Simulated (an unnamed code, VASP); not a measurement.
## BAsO4 (I-4): VASP beside the unnamed code

Aim: how closely do two programs agree when they are given the same cell, functional and k mesh? The cell is taken from a series of runs on this material, whose earlier steps may have relaxed, scaled, displaced or heated it; both programs get it as it stands.

Method: plane waves, with VASP 6.6.1 beside it; r2SCAN, in the unnamed code.

## Step 1: The starting structure

The structure is tetragonal, space group I-4 (No. 82). Conventional cell: a = 4.492 Å, b = 4.492 Å, c = 6.812 Å, α = 90.00°, β = 90.00°, γ = 90.00°. Nearest to B lie 4 O at 1.47 Å. As has 4 O at 1.69 Å nearest. Nearest to O lie 1 B at 1.47 Å and 1 As at 1.69 Å. Farther neighbours and most contacts between anions are not listed.

## Step 2: unnamed code: relaxation of cell and atoms, r2SCAN

The unnamed code runs on its PAW soft_1 files.

The relaxed volume is the usual yardstick between codes: in a stiff, nearly cubic crystal its relative difference is about their pressure difference at one cell divided by the bulk modulus.

Input file input.yaml:

```yaml
crystal:
  lattice:
    - [-2.2459351, 2.2459351, 3.4059291]
    - [2.2459351, -2.2459351, 3.4059291]
    - [2.2459351, 2.2459351, -3.4059291]
  atoms:
    - { symbol: B, position: [0.25, 0.75, 0.5] }
    - { symbol: As, position: [0.0, 0.0, 0.0] }
    - { symbol: O, position: [0.14392095, 0.02663989, 0.43559105] }
    - { symbol: O, position: [0.2916701, 0.85607905, 0.88271894] }
    - { symbol: O, position: [0.59104884, 0.7083299, 0.56440895] }
    - { symbol: O, position: [0.97336011, 0.40895116, 0.11728106] }
basis:
  ecutwfc: 500
  xc_grid: 2
hamiltonian:
  xc: r2scan
  pseudopotentials: { kind: paw, paw: { folder: soft_1 } }
kpoints:
  mp_grid: { grid: [8, 8, 8] }
scf:
  occupations: { method: fermi_dirac, width: 0.01 }
  max_iter: 150
output:
  forces: true
  stress: true
relax:
  f_tol: 0.01
  max_steps: 60
  cell: {}
checkpoint:
  write: "../r2scan.run"
  compress: false
  write_wavefunctions: false
  write_every: 100000
```

The run is started by

```
$ dft run input.yaml --threads 4 --pin off --max-ram 6594MiB --backend cpu --events-out ev --progress --plain --runs-dir out
```

Numbers of over 12 decimals in the logs are rounded to 6 here.

The log of the run:

```text
Engine: dft, aarch64-unknown-linux-gnu
Pseudopotentials: kind: paw
Pseudopotential: B, paw, valence charge 3, recommended cutoff 500 eV (meta_gga), soft_1/B.paw
Pseudopotential: As, paw, valence charge 15, recommended cutoff 500 eV (meta_gga), soft_1/As.paw
Pseudopotential: O, paw, valence charge 6, recommended cutoff 500 eV (meta_gga), soft_1/O.paw
Functional definition: r2SCAN
  parameter k0 = 0.174
  parameter k1 = 0.065
  parameter a1 = 4.9479
  exchange = r2scan_x(k0 = k0, k1 = k1, a1 = a1)
  correlation = r2scan_c
Crystal: 6 atoms, lattice volume = 68.721 Å³
Basis set: ecut = 500 eV, 1769 PW (Γ), exchange–correlation on 72×72×72 points (8 copies of the dense FFT grid, shifted against one another)
Bands: 27, of which v1, the nominal top of the filled ones, is band 21 counted from 1 (20 counted from 0)
Symmetry: 4 space group operations
Space group: I-4 (ITA 82), of the structure as read, at distance tolerance 4.1e-5 Å
k-points: 78 of 512 (time reversal used)
Non-local potential: B, projectors of the file, l = 0: 2, l = 1: 2, l = 2: 1
Non-local potential: As, projectors of the file, l = 0: 2, l = 1: 2, l = 2: 3, l = 3: 1
Non-local potential: O, projectors of the file, l = 0: 2, l = 1: 2, l = 2: 1
PAW form: soft (Blöchl's): semilocal exchange-correlation on the pseudo side does not see the compensation charge
PAW frozen core: B, regenerated for the run's functional (the file was generated under x = pbe(κ = 0.804, μ = 0.219515), c = pbe(β = 0.066725))
PAW frozen core: As, regenerated for the run's functional (the file was generated under x = pbe(κ = 0.804, μ = 0.219515), c = pbe(β = 0.066725))
PAW frozen core: O, regenerated for the run's functional (the file was generated under x = pbe(κ = 0.804, μ = 0.219515), c = pbe(β = 0.066725))
PAW one-centre angular grid: B, 302 points (default); XC on 223 of its mesh's 2233 points in the sphere
PAW one-centre angular grid: As, 590 points (default); XC on 160 Gauss nodes
PAW one-centre angular grid: O, 302 points (default); XC on 160 Gauss nodes
Initial density: superposition of atomic densities (chi_scale 0.1, normalization cell, long waves kept (reshape's long-wave potential 0.03 eV rms))
Initial wavefunctions: pseudopotential atomic-orbital guess
Functional: x = r2scan, c = r2scan; τ floored in thin density (d = 2e-4 eV/Å³)
SCF iter   1: F=—  HF=-7296.809625 eV  |F-HF|=—  |Δ(HF+E_count)|=         —  Δρ=1.05e-1  dr2=5.37e0  dr2_τ=8.60e-1  ethr=3.10e-3  ⟨swp⟩=6.0  Hψ=10110  notcnv=0
preconditioner: auto → none  [insulator: Δε(μ)=5.735 eV  Ē_g=18.106 eV  σ=0.010 eV  W_gap=1.00  n_scr=14 (ndim 8)  ℏωp=25.3 eV  f_vac=0.101  D(μ)=0.00/eV (n_scr^D=0)  ε∞_Penn≈3.0]
SCF iter   2: F=—  HF=-7296.024066 eV  |F-HF|=—  |Δ(HF+E_count)|=   7.86e-1  Δρ=4.86e-2  dr2=6.12e-1  dr2_τ=1.58e-1  ethr=3.10e-3  ⟨swp⟩=3.0  Hψ=4623  notcnv=0  defer=145
SCF iter   3: F=—  HF=-7296.022632 eV  |F-HF|=—  |Δ(HF+E_count)|=   1.43e-3  Δρ=2.06e-2  dr2=1.33e-1  dr2_τ=1.15e-2  ethr=1.46e-3  ⟨swp⟩=2.3  Hψ=3245  notcnv=0  defer=67
automatic band count: iteration 3 solves 26 bands in place of 27: the levels show a gap, and the empty bands left out lie too high to hold charge; the band table lists the bands solved (type scf.n_extra_bands for more)
SCF iter   4: F=—  HF=-7296.049981 eV  |F-HF|=—  |Δ(HF+E_count)|=   2.73e-2  Δρ=8.27e-3  dr2=2.37e-2  dr2_τ=1.04e-3  ethr=3.16e-4  ⟨swp⟩=3.1  Hψ=4598  notcnv=0  defer=78
SCF iter   5: F=—  HF=-7296.051950 eV  |F-HF|=—  |Δ(HF+E_count)|=   1.97e-3  Δρ=1.74e-3  dr2=8.08e-4  dr2_τ=9.19e-5  ethr=5.63e-5  ⟨swp⟩=3.0  Hψ=4107  notcnv=0
automatic band count: iteration 5 solves 25 bands in place of 26: the levels show a gap, and the empty bands left out lie too high to hold charge; the band table lists the bands solved (type scf.n_extra_bands for more)
SCF iter   6: F=—  HF=-7296.052503 eV  |F-HF|=—  |Δ(HF+E_count)|=   5.53e-4  Δρ=2.79e-4  dr2=3.13e-5  dr2_τ=2.49e-6  ethr=1.92e-6  ⟨swp⟩=2.0  Hψ=3900  notcnv=0
SCF iter   7: F=—  HF=-7296.052518 eV  |F-HF|=—  |Δ(HF+E_count)|=   1.50e-5  Δρ=4.50e-5  dr2=3.94e-7  dr2_τ=7.92e-8  ethr=7.44e-8  ⟨swp⟩=2.0  Hψ=2887  notcnv=0
SCF iter   8: F=-7296.052519 eV  HF=-7296.052519 eV  |F-HF|=2.37e-9  |Δ(HF+E_count)|=   7.22e-7  Δρ=6.01e-6  dr2=1.27e-8  dr2_τ=1.72e-9  ethr=2.38e-10  ⟨swp⟩=5.0  Hψ=7770  notcnv=0
SCF 1 converged in 8 iterations: F = -7296.052519 eV  dr2 = 1.27e-8
  greatest PAW one-centre occupation: 1.000 electrons in one spin orbital (limit 2), on the As atom at site 1 (counted from 0), in its partial waves of l = 2
relax step   1: F+E_penalty+E_count = -7296.05251866 eV  Δ(F+E_penalty+E_count) = +0.000e0 eV  max|allowed force component| = 1.838e-1 eV/Å  Δτ_max = 0.0000 Å  P = -1.683 GPa  Ω = 68.721 Å³  (8 SCF iters, dr2 threshold 1.00e-7 eV, accepted)
[...]
relax step   3: F+E_penalty+E_count = -7296.05790631 eV  Δ(F+E_penalty+E_count) = -1.485e-3 eV  max|allowed force component| = 1.677e-2 eV/Å  Δτ_max = 0.0035 Å  P = +0.033 GPa  Ω = 68.270 Å³  energy of the carried Pulay correction = +2.947e-4 eV  (5 SCF iters, dr2 threshold 6.00e-7 eV, accepted)
[...]
relax step   4: F+E_penalty+E_count = -7296.05796482 eV  Δ(F+E_penalty+E_count) = -5.851e-5 eV  max|allowed force component| = 7.728e-3 eV/Å  Δτ_max = 0.0016 Å  P = +0.046 GPa  Ω = 68.343 Å³  energy of the carried Pulay correction = +2.467e-4 eV  (5 SCF iters, dr2 threshold 4.91e-8 eV, accepted)
[...]
relax step   5: F+E_penalty+E_count = -7296.05794806 eV  Δ(F+E_penalty+E_count) = +1.676e-5 eV  max|allowed force component| = 1.173e-3 eV/Å  Δτ_max = 0.0021 Å  P = +0.004 GPa  Ω = 68.460 Å³  energy of the carried Pulay correction = +1.703e-4 eV  (5 SCF iters, dr2 threshold 3.04e-8 eV, accepted)
[...]
relax step   6: F+E_penalty+E_count = -7296.05777195 eV  Δ(F+E_penalty+E_count) = +1.761e-4 eV  max|allowed force component| = 1.105e-3 eV/Å  Δτ_max = 0.0000 Å  P = +0.006 GPa  Ω = 68.460 Å³  stress off target by 1.10e-2 GPa  SCF on the basis re-selected at this cell (its energy is not comparable with the rows above)  (4 SCF iters)
basis re-selected at this cell: Δ(F+E_penalty+E_count) = +1.761e-4 eV, ΔP = +0.002 GPa vs the last step (what re-selecting the basis moved, of the pressure what is left beyond the Pulay correction that the steps carried, after the strain that the cell walked since its last selection, with what the two solves' SCF thresholds leave and, on support functions, any second-order correction that the steps lacked; it is no m [...]
SCF converged after 4 iterations
Free energy (F): -7296.057772 eV
Harris-Foulkes:  -7296.057772 eV  (|F-HF|=6.09e-11)
Internal energy: -7296.057772 eV  (E = F + TS)
E sigma→0 (E₀):  -7296.057772 eV
Fermi energy:    5.751161 eV
--- Per-component energies (eV) ---
  E_band       = -470.089868
  E_kinetic    = 829.978043
  E_local      = -4349.429088  (includes V_loc(G=0)·N_el)
  E_nonlocal   = -172.545731
  E_hartree    = 2016.325925
  E_xc         = -380.591207
  E_vxc        = -528.957014  (∫ρ·V_xc dr)
  E_paw        = -2769.773993  (= ΣΔE_a)
  E_vpaw       = -315.525196  (= ΣTr[D̂ρ^β])
  E_aug_tail   = 0.001076  (compensation charges beyond the density's cutoff)
  E_vtau       = 33.736016  (kinetic-family band-sum trace: ∫τ·v_τ [+ j·A + Jᵃ·Aᵃ] dr)
  E_ewald      = -2468.419195
  E_core_change = -1.603601  (= ΣΔE_core)
  E_smearing   = -0.000000  (= −TS)
  E_closure    = 0.000000  (closes the sum)
  Σ components = -7296.057772   (vs F -7296.057772, Δ=0.00e0)
--- Forces (eV/Å), atoms counted from 1 ---
  atom   1  B      0.00000000    -0.00000000     0.00000000
  atom   2  As     0.00000000     0.00000000     0.00000000
  atom   3  O      0.00051793     0.00001215    -0.00110493
  atom   4  O     -0.00001215     0.00051793     0.00110493
  atom   5  O     -0.00051793    -0.00001215    -0.00110493
  atom   6  O      0.00001215    -0.00051793     0.00110493
  max |Σ_I F_I| component: 1.04e-16 eV/Å
--- Stress (GPa, compression-positive) ---
        0.004096      -0.000002       0.000000
        0.000002       0.004096      -0.000000
        0.000000      -0.000000       0.011039
  P = ⅓ Tr σ = 0.0064 GPa (0.064 kbar)
--- Relaxed structure (5 steps of the walk, 5 accepted, 1 SCFs on fresh bases) ---
  F+E_penalty+E_count = -7296.05777195 eV   max|allowed force component| = 1.105e-3 eV/Å   (the final SCF, on the basis selected at the relaxed cell)
  cell:  # Å, volume = 68.4598 Å³
    - [-2.241873, 2.241873, 3.405285]
    - [2.241873, -2.241873, 3.405285]
    - [2.241873, 2.241873, -3.405285]
  atoms:
    - { symbol: B, position: [0.25, 0.750000, 0.500000] }
    - { symbol: As, position: [0, 0, 0] }
    - { symbol: O, position: [0.142840, 0.025190, 0.432994] }
    - { symbol: O, position: [0.290154, 0.857160, 0.882349] }
    - { symbol: O, position: [0.592195, 0.709846, 0.567006] }
    - { symbol: O, position: [0.974810, 0.407805, 0.117651] }
```

Wall time 41 s (4 threads of Arm Neoverse V1, shared host); peak memory 0.49 GiB.

Reading the cycles: dr2 is the Hartree energy of the density residual (eV), the measure of convergence; HF is the Harris–Foulkes estimate of the energy, which meets the free energy F at convergence.

(Continued in part 2 of 2.)

[Lines on the potential files, build, host, timing and source positions are cut from VASP's logs without a mark.]

[Logs are printed without paths, hosts, clocks, repeated set-up lines and the standing remarks that a program may print on its own settings, such as how far it seeks lower states.]

[Hosts, paths, dates, database ids (printed as entryN), source tags and the programs' standing remarks are cut or masked in the printed files.]

[VASP runs that did not converge can be left out without a line of their own.]
